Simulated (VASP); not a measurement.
Wanted: the native input for a VASP 6.6.1 run.

```
Task                   : single point
Functional             : BLYP
Dispersion             : D3(BJ)
Potentials or basis    : VASP PAW PBE potentials, release 64 (W_sv)
Cutoff                 : 520 eV
k mesh                 : 12 × 12 × 12
Occupations            : fermi-dirac, width 0.05 eV
Spin                   : no spin polarisation
Dipole correction      : no
Further INCAR settings : ALGO = Normal; EDIFF = 1e-06; NBANDS = 13
```

The structure of W lies in POSCAR:

```
W
1.0
   -1.5780052014      1.5780052014      1.5780052014
    1.5780052014     -1.5780052014      1.5780052014
    1.5780052014      1.5780052014     -1.5780052014
W
1
Direct
    0.0000000000      0.0000000000      0.0000000000
```

One way to write it, as run:

INCAR

```
SYSTEM = W
PREC = Accurate
ENCUT = 520
EDIFF = 1E-6
ISMEAR = -1
SIGMA = 0.05
LREAL = .FALSE.
LASPH = .TRUE.
NELM = 80
ALGO = Normal
ISIF = 2
LWAVE = .FALSE.
LCHARG = .FALSE.
GGA = B5
ALDAX = 1.0
AGGAX = 1.0
AGGAC = 1.0
ALDAC = 0.0
IVDW = 12
VDW_S6 = 1.0
VDW_S8 = 2.6996
VDW_A1 = 0.4298
VDW_A2 = 4.2359
NBANDS = 13
```

KPOINTS

```
Automatic mesh
0
G
  12 12 12
  0 0 0
```

Potentials or basis: VASP PAW PBE potentials, release 64 (W_sv).

Launch:

```console
$ cat potpaw_PBE.64/W_sv/POTCAR > POTCAR
$ mpirun -np 1 vasp_std > vasp.out
```

Results of the run:

* Pressure: 1.9 GPa
* Band gap on the k mesh: none (metal or under the smearing width)
* Dispersion energy per atom: -1.719 eV

Caveat: the PAW data sets were made with another functional, which shifts forces and pressure a little; pairwise dispersion overbinds metals, which lowers pressure and volume.

Run time: 7.1 s on 1 thread of AMD EPYC 9R45 (Zen 5), with other jobs on the host, peak memory 0.11 GiB.
